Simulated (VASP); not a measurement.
# LaOF (R-3m) in VASP: single point with PBEsol

Aim: the single point of LaOF with PBEsol.

Program: VASP 6.6.1. These are calculated values, not measurements. Logs are shortened: lines on timing, memory, paths and dates and some standing lists are left out, and cuts for length are marked.

## 1. The structure

The structure is trigonal, space group R-3m (No. 166). Conventional cell: a = 4.016 Å, b = 4.016 Å, c = 20.065 Å, α = 90.00°, β = 90.00°, γ = 120.00°. La (site symmetry 3m) has 4 O at 2.38 to 2.40 Å and 4 F at 2.56 to 2.60 Å as nearest neighbours. O (site symmetry 3m) is surrounded by 4 La at 2.38 to 2.40 Å. F (site symmetry 3m) is surrounded by 4 La at 2.56 to 2.60 Å and 3 F at 2.77 Å and 3 O at 2.88 Å.

## 2. Single point, PBEsol

The input, INCAR:

```
  ALGO = Normal
  EDIFF = 1E-6
  ENCUT = 520
  GGA = PS
  ISIF = 2
  ISMEAR = 0
  LASPH = True
  LCHARG = False
  LREAL = False
  LWAVE = False
  NBANDS = 33
  NELM = 100
  PREC = Accurate
  SIGMA = 0.1
```

The input, KPOINTS:

```
k-points
0
Gamma
  6 6 6
```

The input, POSCAR:

```
LaOF
1.0
    2.0080664426      1.1593577011      6.6883488765
   -2.0080664426      1.1593577011      6.6883488765
    0.0000000000     -2.3187154023      6.6883488765
La O F
2 2 2
Direct
    0.2582813273      0.2582813273      0.2582813273
    0.7417186727      0.7417186727      0.7417186727
    0.3768042463      0.3768042463      0.3768042463
    0.6231957537      0.6231957537      0.6231957537
    0.1289078163      0.1289078163      0.1289078163
    0.8710921837      0.8710921837      0.8710921837
```

Potentials or basis: VASP PAW PBE potentials, release 64 (La, O, F).

Run with:

```console
$ cat potpaw_PBE.64/La/POTCAR potpaw_PBE.64/O/POTCAR potpaw_PBE.64/F/POTCAR > POTCAR
$ mpirun -np 1 vasp_std > vasp.out
```

OUTCAR:

```text
EDIFF = 1E-6
   ENCUT = 520
   GGA = PS
   ISIF = 2
   ISMEAR = 0
   LASPH = True
   LREAL = False
   NELM = 100
   PREC = Accurate

 ion  position               nearest neighbor table
   1  0.258  0.258  0.258-   3 2.38   4 2.40   4 2.40   4 2.40   6 2.56   6 2.56   6 2.56   5 2.60

   2  0.742  0.742  0.742-   4 2.38   3 2.40   3 2.40   3 2.40   5 2.56   5 2.56   5 2.56   6 2.60

   3  0.377  0.377  0.377-   1 2.38   2 2.40   2 2.40   2 2.40
   4  0.623  0.623  0.623-   2 2.38   1 2.40   1 2.40   1 2.40
   5  0.129  0.129  0.129-   2 2.56   2 2.56   2 2.56   1 2.60
   6  0.871  0.871  0.871-   1 2.56   1 2.56   1 2.56   2 2.60

  LATTYP: Found a trigonal (rhomboedric) cell.
 ALAT       =     7.0788736259
 COS(alpha) =     0.8390622837

  Lattice vectors:

 A1 = (   2.0080664426,   1.1593577011,   6.6883488765)
 A2 = (  -2.0080664426,   1.1593577011,   6.6883488765)
 A3 = (   0.0000000000,  -2.3187154023,   6.6883488765)

Analysis of symmetry for initial positions (statically):
=====================================================================
 Subroutine PRICEL returns:
 Original cell was already a primitive cell.

 Routine SETGRP: Setting up the symmetry group for a
 trigonal (rhombohedral) supercell.

 Subroutine GETGRP returns: Found 12 space group operations
 (whereof 12 operations were pure point group operations)
 out of a pool of 12 trial point group operations.

The static configuration has the point symmetry D_3d.

Analysis of symmetry for dynamics (positions and initial velocities):
=====================================================================
 Subroutine PRICEL returns:
 Original cell was already a primitive cell.

 Routine SETGRP: Setting up the symmetry group for a
 trigonal (rhombohedral) supercell.

 Subroutine GETGRP returns: Found 12 space group operations
 (whereof 12 operations were pure point group operations)
 out of a pool of 12 trial point group operations.

The dynamic configuration has the point symmetry D_3d.

 Subroutine INISYM returns: Found 12 space group operations
 (whereof 12 operations are pure point group operations),
 and found     1 'primitive' translations

----------------------------------------------------------------------------------------

                                     Primitive cell

  volume of cell :      93.4256

  direct lattice vectors                    reciprocal lattice vectors
     2.008066443  1.159357701  6.688348877     0.248995745  0.143757760  0.049837911
    -2.008066443  1.159357701  6.688348877    -0.248995745  0.143757760  0.049837911
     0.000000000 -2.318715402  6.688348877     0.000000000 -0.287515521  0.049837911

  length of vectors
     7.078873626  7.078873626  7.078873626     0.291803002  0.291803002  0.291803002

  position of ions in fractional coordinates (direct lattice)
     0.258281327  0.258281327  0.258281327
     0.741718673  0.741718673  0.741718673
     0.376804246  0.376804246  0.376804246
     0.623195754  0.623195754  0.623195754
     0.128907816  0.128907816  0.128907816
     0.871092184  0.871092184  0.871092184

  ion indices of the primitive-cell ions
   primitive index   ion index
                 1           1
                 2           2
                 3           3
                 4           4
                 5           5
                 6           6

----------------------------------------------------------------------------------------

 KPOINTS: k-points

Automatic generation of k-mesh.
 Grid dimensions read from file:
 generate k-points for:    6    6    6

 Generating k-lattice:

  Cartesian coordinates                     Fractional coordinates (reciprocal lattice)
     0.041499291  0.023959627  0.008306318     0.166666667 -0.000000000 -0.000000000
    -0.041499291  0.023959627  0.008306318    -0.000000000  0.166666667 -0.000000000
     0.000000000 -0.047919253  0.008306318    -0.000000000 -0.000000000  0.166666667

  Length of vectors
     0.048633834  0.048633834  0.048633834

  Shift w.r.t. Gamma in fractional coordinates (k-lattice)
     0.000000000  0.000000000  0.000000000

 Subroutine IBZKPT returns following result:
 ===========================================

 Found     32 irreducible k-points:

 Following reciprocal coordinates:
            Coordinates               Weight
  0.000000  0.000000  0.000000      1.000000
  0.166667  0.000000  0.000000      6.000000
  0.333333 -0.000000 -0.000000      6.000000
  0.500000  0.000000  0.000000      3.000000
  0.166667  0.166667  0.000000      6.000000
  0.333333  0.166667 -0.000000     12.000000
[... 16 lines left out ...]
  0.500000  0.500000  0.166667      6.000000
 -0.333333  0.500000  0.166667     12.000000
 [... further k-points ...]
   k-points           NKPTS =     32   k-points in BZ     NKDIM =     32   number of bands    NBANDS=     33
   number of dos      NEDOS =    301   number of ions     NIONS =      6
   total plane-waves  NPLWV = 157464
   dimension x,y,z NGX =    54 NGY =   54 NGZ =   54
   dimension x,y,z NGXF=   108 NGYF=  108 NGZF=  108
   ions per type =               2   2   2
   NGX,Y,Z   is equivalent  to a cutoff of  12.68, 12.68, 12.68 a.u.
   NGXF,Y,Z  is equivalent  to a cutoff of  25.36, 25.36, 25.36 a.u.
 SYSTEM =  unknown system
   PREC   = accura    normal or accurate (medium, high low for compatibility)
   ISTART =      0    job   : 0-new  1-cont  2-samecut
   ICHARG =      2    charge: 1-file 2-atom 10-const
   ISPIN  =      1    spin polarized calculation?
   LNONCOLLINEAR =      F non collinear calculations
   LSORBIT =      F    spin-orbit coupling
   LASPH  =      T    aspherical Exc in radial PAW
   ENCUT  =  520.0 eV  38.22 Ry    6.18 a.u.  13.16 13.16 13.16*2*pi/ulx,y,z
   NELM   =    100;   NELMIN=  2; NELMDL= -5     # of ELM steps
   EDIFF  = 0.1E-05   stopping-criterion for ELM
   LREAL  =      F    real-space projection
   EDIFFG = 0.1E-04   stopping-criterion for IOM
   NSW    =      0    number of steps for IOM
   IBRION =     -1    ionic relax: 0-MD 1-quasi-New 2-CG
   NFREE  =      0    steps in history (QN), initial steepest desc. (CG)
   ISIF   =      2    stress and relaxation
   ISYM   =      2    0-nonsym 1-usesym 2-fastsym
   POTIM  = 0.5000    time-step for ionic-motion
   TEBEG  =    0.0;   TEEND  =   0.0 temperature during run
   PSTRESS=    0.0 pullay stress
   NELECT =      48.0000    total number of electrons
   NUPDOWN=      -1.0000    fix difference up-down
   EMIN   =  10.00;   EMAX   =-10.00  energy-range for DOS
   EFERMI =   0.00;   METHOD = LEGACY
   ISMEAR =     0;   SIGMA  =   0.10  broadening in eV -4-tet -1-fermi 0-gaus
   EFERMI_NEDOS =   21; number of points for ismear=-14 and -15
   IALGO  =     38    algorithm
   IMIX   =      4    mixing-type and parameters
     AMIX     =   0.40;   BMIX     =  1.00
     AMIX_MAG =   1.60;   BMIX_MAG =  1.00
  volume/ion in A,a.u.               =      15.57       105.08
  Fermi-wavevector in a.u.,A,eV,Ry     =   1.311193  2.477796 23.391510  1.719228
  Thomas-Fermi vector in A             =   2.441671
   LORBIT       =      0    0 simple, 1 ext, 2 COOP (PROOUT), +10 PAW based schemes
   GGA     = PS    functional components
   LHFCALC =     F    Hartree Fock is set to
   AEXX    =    0.0000 exact exchange contribution
   IVDW    =     0    specifies the selected vdW correction
   LEPSILON=     F    determine dielectric tensor
   LRPA    =     F    only Hartree local field effects (RPA)
 non-spin polarized calculation
 Gauss-broadening in eV      SIGMA  =   0.10
  energy-cutoff  :      520.00
  volume of cell :       93.43
 maximum number of plane-waves:      2550
 NGX is ok and might be reduce to    54
   NGX = 27   NGY = 27   NGZ = 27

 number of electron      47.9999996 magnetization

 Free energy of the ion-electron system (eV)
  ---------------------------------------------------
  ext. energy  EPLUGINS =         0.00000000
  ---------------------------------------------------
  free energy    TOTEN  =       -48.41159832 eV

  energy without entropy =      -48.41159832  energy(sigma->0) =      -48.41159832

 E-fermi :   5.3903     XC(G=0): -10.4115

 val. band max:        4.9100795920   @ k =  -0.3333   0.3333   0.0000
 cond. band min:       9.1532636913   @ k =  -0.3333   0.3333   0.0000
 fundamental gap:      4.2431840993
 Fermi energy:         5.3902827387

 k-point     1 :       0.0000    0.0000    0.0000
  band No.  band energies     occupation
      1     -24.8221      2.00000
      2     -24.6142      2.00000
      3     -17.2272      2.00000
      4     -16.8328      2.00000
      5     -11.5354      2.00000
      6     -10.4408      2.00000
[... 25 lines left out ...]
     32      10.5065      0.00000
     33      10.5325      0.00000

 k-point     2 :       0.1667    0.0000    0.0000
  band No.  band energies     occupation
      1     -24.7774      2.00000
      2     -24.5950      2.00000
      3     -17.2297      2.00000
      4     -16.8918      2.00000
      5     -11.6869      2.00000
      6     -10.8669      2.00000
[... 25 lines left out ...]
     32      10.5446      0.00000
     33      10.6176      0.00000

 k-point     3 :       0.3333   -0.0000   -0.0000
  band No.  band energies     occupation
      1     -24.6760      2.00000
      2     -24.5659      2.00000
      3     -17.2292      2.00000
      4     -17.0214      2.00000
      5     -11.9250      2.00000
      6     -11.5073      2.00000
[... 25 lines left out ...]
     32      10.5069      0.00000
     33      10.6005      0.00000

 k-point     4 :       0.5000    0.0000    0.0000
  band No.  band energies     occupation
      1     -24.6028      2.00000
      2     -24.5725      2.00000
      3     -17.2179      2.00000
      4     -17.1005      2.00000
      5     -11.9765      2.00000
      6     -11.8231      2.00000
[... 673 lines left out ...]
     32      10.4578      0.00000
     33      10.5204      0.00000

 k-point    23 :       0.5000    0.5000    0.1667
  band No.  band energies     occupation
      1     -24.6593      2.00000
      2     -24.5831      2.00000
      3     -17.2351      2.00000
      4     -17.0206      2.00000
      5     -11.8695      2.00000
      6     -11.4857      2.00000
[... 25 lines left out ...]
     32      10.4803      0.00000
     33      10.5903      0.00000

 k-point    24 :      -0.3333    0.5000    0.1667
  band No.  band energies     occupation
      1     -24.6096      2.00000
      2     -24.5655      2.00000
      3     -17.2218      2.00000
      4     -17.1008      2.00000
      5     -11.9581      2.00000
      6     -11.7879      2.00000
[... 25 lines left out ...]
     32      10.4570      0.00000
     33      10.5256      0.00000

 [... further k-points ...]

------------------------ aborting loop because EDIFF is reached ----------------------------------------

  FORCE on cell =-STRESS in cart. coord.  units (eV):
  Direction    XX          YY          ZZ          XY          YZ          ZX
  --------------------------------------------------------------------------------------
  -------------------------------------------------------------------------------------
  Total       -0.2600768     -0.2600768     -0.1865110      0.0000000      0.0000000      0.0000000
  in kB       -4.4601195     -4.4601195     -3.1985219      0.0000000      0.0000000      0.0000000
  external PRESSURE =      -4.0395869 kB  Pullay stress =       0.0000000 kB

 VOLUME and BASIS-vectors are now :
 -----------------------------------------------------------------------------
  energy-cutoff  :      520.00
  volume of cell :       93.43
      direct lattice vectors                 reciprocal lattice vectors
     2.008066443  1.159357701  6.688348877     0.248995745  0.143757760  0.049837911
    -2.008066443  1.159357701  6.688348877    -0.248995745  0.143757760  0.049837911
     0.000000000 -2.318715402  6.688348877     0.000000000 -0.287515521  0.049837911

 POSITION                                       TOTAL-FORCE (eV/Angst)
 -----------------------------------------------------------------------------------
      0.00000     -0.00000      5.18243         0.000000     -0.000000      0.000271
      0.00000     -0.00000     14.88262         0.000000      0.000000     -0.000271
      0.00000     -0.00000      7.56059         0.000000     -0.000000      0.017166
      0.00000     -0.00000     12.50445         0.000000      0.000000     -0.017166
      0.00000     -0.00000      2.58654         0.000000     -0.000000      0.002875
      0.00000     -0.00000     17.47851         0.000000      0.000000     -0.002875
 -----------------------------------------------------------------------------------
    total drift:                               -0.000000     -0.000000      0.000000

  FREE ENERGIE OF THE ION-ELECTRON SYSTEM (eV)
  ---------------------------------------------------
  free  energy   TOTEN  =       -48.4115983209 eV

  energy  without entropy=      -48.4115983209  energy(sigma->0) =      -48.41159832
```

Wall time 4.5 min (1 thread of AMD EPYC 9R45 (Zen 5), shared host); peak memory 0.43 GiB.

What came out:

```yaml
Free_energy: -48.4116 eV
Pressure: -0.4 GPa
Largest_force: 0.017 eV/Å
Band_gap_on_the_k_mesh: 4.24 eV, direct
```

Forces on the atoms (eV/Å):
```
La   0.000  0.000  0.000
La   0.000  0.000  0.000
O    0.000  0.000  0.017
O    0.000  0.000 -0.017
F    0.000  0.000  0.003
F    0.000  0.000 -0.003
```

Levels at points of the mesh, in eV from the valence-band top:
```tsv
k point	band 21	band 22	band 23	band 24	band 25	band 26	band 27	band 28
(0.00, 0.00, 0.00)	-1.39	-1.24	-1.24	-0.48	4.65	5.36	5.46	5.46
(0.50, 0.00, 0.00)	-1.27	-0.64	-0.52	-0.44	4.57	5.06	5.26	5.45
(0.50, 0.50, 0.00)	-1.20	-0.74	-0.59	-0.45	4.61	5.16	5.20	5.41
(0.50, 0.50, 0.50)	-1.42	-1.29	-1.29	-0.70	4.91	5.45	5.45	5.49
```

Caveat: the PAW data sets were made with another functional, which shifts forces and pressure a little; spin-orbit coupling is left out, which moves the levels of the heavy elements. Expect the measured gap to be larger: semilocal functionals such as PBEsol lack the derivative discontinuity.
